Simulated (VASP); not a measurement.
# Nb2SnC (P6_3/mmc) in VASP: further runs

Nb2SnC is run at these levels: BLYP+D3(BJ), PBEsol, r2SCAN; tasks: single point.

All numbers are computed with VASP 6.6.1; they aren't measurements. Logs are shortened: lines on timing, memory, paths and dates and some standing lists are left out, and cuts for length are marked.

**1. The cell of the first run**

Symmetry: P6_3/mmc, No. 194, hexagonal system. Conventional cell: a = 3.242 Å, b = 3.242 Å, c = 13.640 Å, α = 90.00°, β = 90.00°, γ = 120.00°. Within 3.0 Å of Nb (site symmetry 3m) lie 3 C at 2.20 Å and 3 Sn at 2.94 Å and 3 Nb at 2.96 Å. Sn (site symmetry -6m2) has 6 Nb at 2.94 Å and 6 Sn at 3.24 Å and 6 C at 3.89 Å within 3.9 Å. C (site symmetry -3m) has 6 Nb at 2.20 Å within 2.9 Å.

**2. Single point, BLYP+D3(BJ)**

INCAR

```
SYSTEM = Nb2SnC
AGGAC = 1.0
AGGAX = 1.0
ALDAC = 0.0
ALDAX = 1.0
ALGO = Normal
EDIFF = 1E-6
ENCUT = 520
GGA = B5
ISIF = 2
ISMEAR = -1
IVDW = 12
LASPH = .True.
LCHARG = .False.
LREAL = .False.
LWAVE = .False.
NBANDS = 54
NELM = 60
PREC = Accurate
SIGMA = 0.1
VDW_A1 = 0.4298
VDW_A2 = 4.2359
VDW_S6 = 1.0
VDW_S8 = 2.6996
```

KPOINTS

```
k-points
0
Gamma
  9 9 2
  0 0 0
```

POSCAR

```
Nb2SnC
1.0
    3.2418836364     -0.0000000029      0.0000000000
   -1.6209418157      2.8075535867      0.0000000000
    0.0000000000      0.0000000000     13.6397030492
Nb Sn C
4 2 2
Direct
    0.3333333333      0.6666666667      0.0841627968
    0.3333333333      0.6666666667      0.4158372032
    0.6666666667      0.3333333333      0.5841627968
    0.6666666667      0.3333333333      0.9158372032
    0.3333333333      0.6666666667      0.7500000000
    0.6666666667      0.3333333333      0.2500000000
    0.0000000000      0.0000000000      0.0000000000
    0.0000000000      0.0000000000      0.5000000000
```

Potentials or basis: VASP PAW PBE potentials, release 64 (Nb_sv, Sn_d, C).

The run is started by

```
$ cat potpaw_PBE.64/Nb_sv/POTCAR potpaw_PBE.64/Sn_d/POTCAR potpaw_PBE.64/C/POTCAR > POTCAR
$ mpirun -np 1 vasp_std > vasp.out
```

OUTCAR:

```text
SYSTEM = Nb2SnC
   EDIFF = 1E-6
   ENCUT = 520
   GGA = B5
   ISIF = 2
   ISMEAR = -1
   IVDW = 12
   LASPH = .True.
   LREAL = .False.
   NELM = 60
   PREC = Accurate
 IVDW          = 12

 ion  position               nearest neighbor table
   1  0.333  0.667  0.084-   7 2.20   7 2.20   7 2.20   6 2.94   6 2.94   6 2.94   4 2.96   4 2.96
                             4 2.96
   2  0.333  0.667  0.416-   8 2.20   8 2.20   8 2.20   6 2.94   6 2.94   6 2.94   3 2.96   3 2.96
                             3 2.96
   3  0.667  0.333  0.584-   8 2.20   8 2.20   8 2.20   5 2.94   5 2.94   5 2.94   2 2.96   2 2.96
                             2 2.96
   4  0.667  0.333  0.916-   7 2.20   7 2.20   7 2.20   5 2.94   5 2.94   5 2.94   1 2.96   1 2.96
                             1 2.96
   5  0.333  0.667  0.750-   3 2.94   4 2.94   3 2.94   4 2.94   3 2.94   4 2.94
   6  0.667  0.333  0.250-   1 2.94   2 2.94   1 2.94   2 2.94   1 2.94   2 2.94
   7  0.000  0.000  0.000-   1 2.20   4 2.20   4 2.20   1 2.20   4 2.20   1 2.20
   8  0.000  0.000  0.500-   2 2.20   3 2.20   3 2.20   2 2.20   3 2.20   2 2.20

  LATTYP: Found a hexagonal cell.
 ALAT       =     3.2418836364
 C/A-ratio  =     4.2073388742

  Lattice vectors:

 A1 = (   3.2418836364,  -0.0000000029,   0.0000000000)
 A2 = (  -1.6209418157,   2.8075535867,   0.0000000000)
 A3 = (   0.0000000000,   0.0000000000,  13.6397030492)

Analysis of symmetry for initial positions (statically):
=====================================================================
 Subroutine PRICEL returns:
 Original cell was already a primitive cell.

 Routine SETGRP: Setting up the symmetry group for a
 hexagonal supercell.

 Subroutine GETGRP returns: Found 24 space group operations
 (whereof 12 operations were pure point group operations)
 out of a pool of 24 trial point group operations.

The static configuration has the point symmetry D_3d.
 The point group associated with its full space group is D_6h.

Analysis of symmetry for dynamics (positions and initial velocities):
=====================================================================
 Subroutine PRICEL returns:
 Original cell was already a primitive cell.

 Routine SETGRP: Setting up the symmetry group for a
 hexagonal supercell.

 Subroutine GETGRP returns: Found 24 space group operations
 (whereof 12 operations were pure point group operations)
 out of a pool of 24 trial point group operations.

The dynamic configuration has the point symmetry D_3d.
 The point group associated with its full space group is D_6h.

 Subroutine INISYM returns: Found 24 space group operations
 (whereof 12 operations are pure point group operations),
 and found     1 'primitive' translations

----------------------------------------------------------------------------------------

                                     Primitive cell

  volume of cell :     124.1453

  direct lattice vectors                    reciprocal lattice vectors
     3.241883636 -0.000000003  0.000000000     0.308462645  0.178090991  0.000000000
    -1.620941816  2.807553587  0.000000000     0.000000000  0.356181982  0.000000000
     0.000000000  0.000000000 13.639703049     0.000000000  0.000000000  0.073315379

  length of vectors
     3.241883636  3.241883636 13.639703049     0.356181982  0.356181982  0.073315379

  position of ions in fractional coordinates (direct lattice)
     0.333333333  0.666666667  0.084162797
     0.333333333  0.666666667  0.415837203
     0.666666667  0.333333333  0.584162797
     0.666666667  0.333333333  0.915837203
     0.333333333  0.666666667  0.750000000
     0.666666667  0.333333333  0.250000000
     0.000000000  0.000000000  0.000000000
     0.000000000  0.000000000  0.500000000

  ion indices of the primitive-cell ions
   primitive index   ion index
                 1           1
                 2           2
                 3           3
                 4           4
                 5           5
                 6           6
                 7           7
                 8           8

----------------------------------------------------------------------------------------

 KPOINTS: k-points

Automatic generation of k-mesh.
 Grid dimensions read from file:
 generate k-points for:    9    9    2

 Generating k-lattice:

  Cartesian coordinates                     Fractional coordinates (reciprocal lattice)
     0.034273627  0.019787888  0.000000000     0.111111111  0.000000000  0.000000000
     0.000000000  0.039575776  0.000000000     0.000000000  0.111111111  0.000000000
     0.000000000  0.000000000  0.036657690     0.000000000  0.000000000  0.500000000

  Length of vectors
     0.039575776  0.039575776  0.036657690

  Shift w.r.t. Gamma in fractional coordinates (k-lattice)
     0.000000000  0.000000000  0.000000000

 Subroutine IBZKPT returns following result:
 ===========================================

 Found     24 irreducible k-points:

 Following reciprocal coordinates:
            Coordinates               Weight
  0.000000  0.000000  0.000000      1.000000
  0.111111  0.000000  0.000000      6.000000
  0.222222  0.000000  0.000000      6.000000
  0.333333  0.000000  0.000000      6.000000
  0.444444  0.000000  0.000000      6.000000
  0.111111  0.111111  0.000000      6.000000
[... 16 lines left out ...]
  0.333333  0.222222  0.500000     12.000000
  0.333333  0.333333  0.500000      2.000000
   k-points           NKPTS =     24   k-points in BZ     NKDIM =     24   number of bands    NBANDS=     54
   number of dos      NEDOS =    301   number of ions     NIONS =      8
   total plane-waves  NPLWV =  62208
   dimension x,y,z NGX =    24 NGY =   24 NGZ =  108
   dimension x,y,z NGXF=    48 NGYF=   48 NGZF=  216
   ions per type =               4   2   2
   NGX,Y,Z   is equivalent  to a cutoff of  12.31, 12.31, 13.16 a.u.
   NGXF,Y,Z  is equivalent  to a cutoff of  24.61, 24.61, 26.33 a.u.
 SYSTEM =  Nb2SnC
   PREC   = accura    normal or accurate (medium, high low for compatibility)
   ISTART =      0    job   : 0-new  1-cont  2-samecut
   ICHARG =      2    charge: 1-file 2-atom 10-const
   ISPIN  =      1    spin polarized calculation?
   LNONCOLLINEAR =      F non collinear calculations
   LSORBIT =      F    spin-orbit coupling
   LASPH  =      T    aspherical Exc in radial PAW
   ENCUT  =  520.0 eV  38.22 Ry    6.18 a.u.   6.03  6.03 25.36*2*pi/ulx,y,z
   NELM   =     60;   NELMIN=  2; NELMDL= -5     # of ELM steps
   EDIFF  = 0.1E-05   stopping-criterion for ELM
   LREAL  =      F    real-space projection
   EDIFFG = 0.1E-04   stopping-criterion for IOM
   NSW    =      0    number of steps for IOM
   IBRION =     -1    ionic relax: 0-MD 1-quasi-New 2-CG
   NFREE  =      0    steps in history (QN), initial steepest desc. (CG)
   ISIF   =      2    stress and relaxation
   ISYM   =      2    0-nonsym 1-usesym 2-fastsym
   POTIM  = 0.5000    time-step for ionic-motion
   TEBEG  =    0.0;   TEEND  =   0.0 temperature during run
   PSTRESS=    0.0 pullay stress
   NELECT =      88.0000    total number of electrons
   NUPDOWN=      -1.0000    fix difference up-down
   EMIN   =  10.00;   EMAX   =-10.00  energy-range for DOS
   EFERMI =   0.00;   METHOD = LEGACY
   ISMEAR =    -1;   SIGMA  =   0.10  broadening in eV -4-tet -1-fermi 0-gaus
   EFERMI_NEDOS =   21; number of points for ismear=-14 and -15
   IALGO  =     38    algorithm
   IMIX   =      4    mixing-type and parameters
     AMIX     =   0.40;   BMIX     =  1.00
     AMIX_MAG =   1.60;   BMIX_MAG =  1.00
  volume/ion in A,a.u.               =      15.52       104.72
  Fermi-wavevector in a.u.,A,eV,Ry     =   1.459684  2.758403 28.989636  2.130678
  Thomas-Fermi vector in A             =   2.576222
   LORBIT       =      0    0 simple, 1 ext, 2 COOP (PROOUT), +10 PAW based schemes
   GGA     = B5    functional components
   LHFCALC =     F    Hartree Fock is set to
   AEXX    =    0.0000 exact exchange contribution
   IVDW    =    12    specifies the selected vdW correction
   LEPSILON=     F    determine dielectric tensor
   LRPA    =     F    only Hartree local field effects (RPA)
 non-spin polarized calculation
  energy-cutoff  :      520.00
  volume of cell :      124.15
 maximum number of plane-waves:      3384
   NGX = 13   NGY = 13   NGZ = 51

 number of electron      88.0000010 magnetization

 Free energy of the ion-electron system (eV)
  ---------------------------------------------------
  ext. energy  EPLUGINS =         0.00000000
  ---------------------------------------------------
  free energy    TOTEN  =       -61.32865507 eV

  energy without entropy =      -61.19658416  energy(sigma->0) =      -61.26261962

 E-fermi :  12.3297     XC(G=0): -11.6880

 val. band max:       12.3224784876   @ k =   0.3333   0.0000   0.0000
 cond. band min:      12.3736191427   @ k =   0.2222   0.2222   0.5000
 fundamental gap:      0.0511406551
 Fermi energy:        12.3296593487

 k-point     1 :       0.0000    0.0000    0.0000
  band No.  band energies     occupation
      1     -42.8746      2.00000
      2     -42.8743      2.00000
      3     -42.7614      2.00000
      4     -42.7612      2.00000
      5     -19.4458      2.00000
      6     -19.4363      2.00000
[... 46 lines left out ...]
     53      15.2649      0.00000
     54      15.3440      0.00000

 k-point     2 :       0.1111    0.0000    0.0000
  band No.  band energies     occupation
      1     -42.8656      2.00000
      2     -42.8654      2.00000
      3     -42.7584      2.00000
      4     -42.7582      2.00000
      5     -19.4299      2.00000
      6     -19.4218      2.00000
[... 46 lines left out ...]
     53      15.8559      0.00000
     54      16.1274      0.00000

 k-point     3 :       0.2222    0.0000    0.0000
  band No.  band energies     occupation
      1     -42.8419      2.00000
      2     -42.8417      2.00000
      3     -42.7517      2.00000
      4     -42.7515      2.00000
      5     -19.3971      2.00000
      6     -19.3926      2.00000
[... 46 lines left out ...]
     53      15.1905      0.00000
     54      15.6764      0.00000
[... 1084 lines left out ...]
 k-point    23 :       0.3333    0.2222    0.5000
  band No.  band energies     occupation
      1     -42.7759      2.00000
      2     -42.7759      2.00000
      3     -42.7501      2.00000
      4     -42.7501      2.00000
      5     -19.3786      2.00000
      6     -19.3786      2.00000
[... 46 lines left out ...]
     53      15.4967      0.00000
     54      15.4975      0.00000

 k-point    24 :       0.3333    0.3333    0.5000
  band No.  band energies     occupation
      1     -42.7600      2.00000
      2     -42.7600      2.00000
      3     -42.7600      2.00000
      4     -42.7600      2.00000
      5     -19.3049      2.00000
      6     -19.3049      2.00000
[... 46 lines left out ...]
     53      15.4729      0.00000
     54      15.4824      0.00000

------------------------ aborting loop because EDIFF is reached ----------------------------------------

 Edisp (eV)  -10.13036

 E8    (eV) :    -7.6740

  FORCE on cell =-STRESS in cart. coord.  units (eV):
  Direction    XX          YY          ZZ          XY          YZ          ZX
  --------------------------------------------------------------------------------------
  -------------------------------------------------------------------------------------
  Total       0.10991     0.10991     0.15863    -0.00000     0.00000    -0.00000
  in kB       1.41840     1.41840     2.04716    -0.00000     0.00000    -0.00000
  external pressure =        1.63 kB  Pullay stress =        0.00 kB

 VOLUME and BASIS-vectors are now :
 -----------------------------------------------------------------------------
  energy-cutoff  :      520.00
  volume of cell :      124.15
      direct lattice vectors                 reciprocal lattice vectors
     3.241883636 -0.000000003  0.000000000     0.308462645  0.178090991  0.000000000
    -1.620941816  2.807553587  0.000000000     0.000000000  0.356181982  0.000000000
     0.000000000  0.000000000 13.639703049     0.000000000  0.000000000  0.073315379

 POSITION                                       TOTAL-FORCE (eV/Angst)
 -----------------------------------------------------------------------------------
      0.00000      1.87170      1.14796         0.000000     -0.000000     -0.000934
      0.00000      1.87170      5.67190        -0.000000     -0.000000      0.000934
      1.62094      0.93585      7.96781         0.000000     -0.000000     -0.000934
      1.62094      0.93585     12.49175        -0.000000      0.000000      0.000934
      0.00000      1.87170     10.22978        -0.000000      0.000000      0.000000
      1.62094      0.93585      3.40993         0.000000      0.000000      0.000000
      0.00000      0.00000      0.00000        -0.000000      0.000000      0.000000
      0.00000      0.00000      6.81985         0.000000      0.000000      0.000000
 -----------------------------------------------------------------------------------
    total drift:                               -0.000001      0.000000     -0.000000

  FREE ENERGIE OF THE ION-ELECTRON SYSTEM (eV)
  ---------------------------------------------------
  free  energy   TOTEN  =       -71.4590189387 eV

  energy  without entropy=      -71.3269480338  energy(sigma->0) =      -71.39298349
```

Wall time 2.6 min (1 thread of Intel Xeon Platinum 8488C (Sapphire Rapids), shared host); peak memory 0.32 GiB.

Results:

* Free energy: -71.4590 eV
* Pressure: 0.2 GPa
* Band gap on the k mesh: zero (bands 44 and 45 overlap by 1.47 eV)
* Dispersion energy per atom: -1.266 eV

Caveat: the dispersion term is far too large for a dense solid, which distorts pressure and volume; the PAW data sets were made with another functional, which shifts forces and pressure a little; spin-orbit coupling is left out, which moves the levels of the heavy elements.

(Part 1 of 2 ends here.)

The gap in the log of VASP goes by the Fermi energy; the results here count the filled bands.